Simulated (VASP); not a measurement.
Set up this calculation in VASP 6.6.1, as the native input.

```yaml
Task: single point
Functional: PBE
Dispersion: D3(BJ)
Potentials_or_basis: VASP PAW PBE potentials, release 64 (S, Ga_d, Se)
Cutoff: 520 eV
k_mesh: 9 × 9 × 1
Occupations: gaussian, width 0.02 eV
Spin: no spin polarisation
Dipole_correction: yes
Further_INCAR_settings: ALGO = Fast; EDIFF = 1e-07; NBANDS = 27
```

The structure of Ga2SeS lies in POSCAR:

```
Ga2SeS
1.0
    3.6813314412      0.0000000000      0.0000000000
   -1.8406657206      3.1881265479      0.0000000000
    0.0000000000      0.0000000000     35.4162695725
S Ga Se
1 2 1
Direct
    0.6666666667      0.3333333333      0.4333484174
    0.3333333333      0.6666666667      0.4630008328
    0.3333333333      0.6666666667      0.5321070580
    0.6666666667      0.3333333333      0.5665993272
```

The input as run:

INCAR

```
  PREC = Accurate
  ENCUT = 520
  EDIFF = 1E-7
  ISMEAR = 0
  SIGMA = 0.02
  LREAL = F
  LASPH = T
  NELM = 100
  ALGO = Fast
  ISIF = 2
  LWAVE = F
  LCHARG = F
  LDIPOL = T
  IDIPOL = 3
  DIPOL = 0.5 0.5 0.499
  GGA = PE
  IVDW = 12
  NBANDS = 27
```

KPOINTS

```
Automatic mesh
0
Gamma
  9 9 1
```

Potentials or basis: VASP PAW PBE potentials, release 64 (S, Ga_d, Se).

Run with:

```sh
$ cat potpaw_PBE.64/S/POTCAR potpaw_PBE.64/Ga_d/POTCAR potpaw_PBE.64/Se/POTCAR > POTCAR
$ mpirun -np 1 vasp_std > vasp.out
```

It gave:

```json
{
  "Largest force": "0.030 eV/Å",
  "Band gap on the k mesh": "2.26 eV, indirect (least direct gap 2.34 eV)",
  "Dispersion energy per atom": "-0.215 eV"
}
```

Wall time 3.9 min on 1 thread of Intel(R) Xeon(R) 6975P-C (Granite Rapids), on a shared host, peak memory 0.58 GiB.
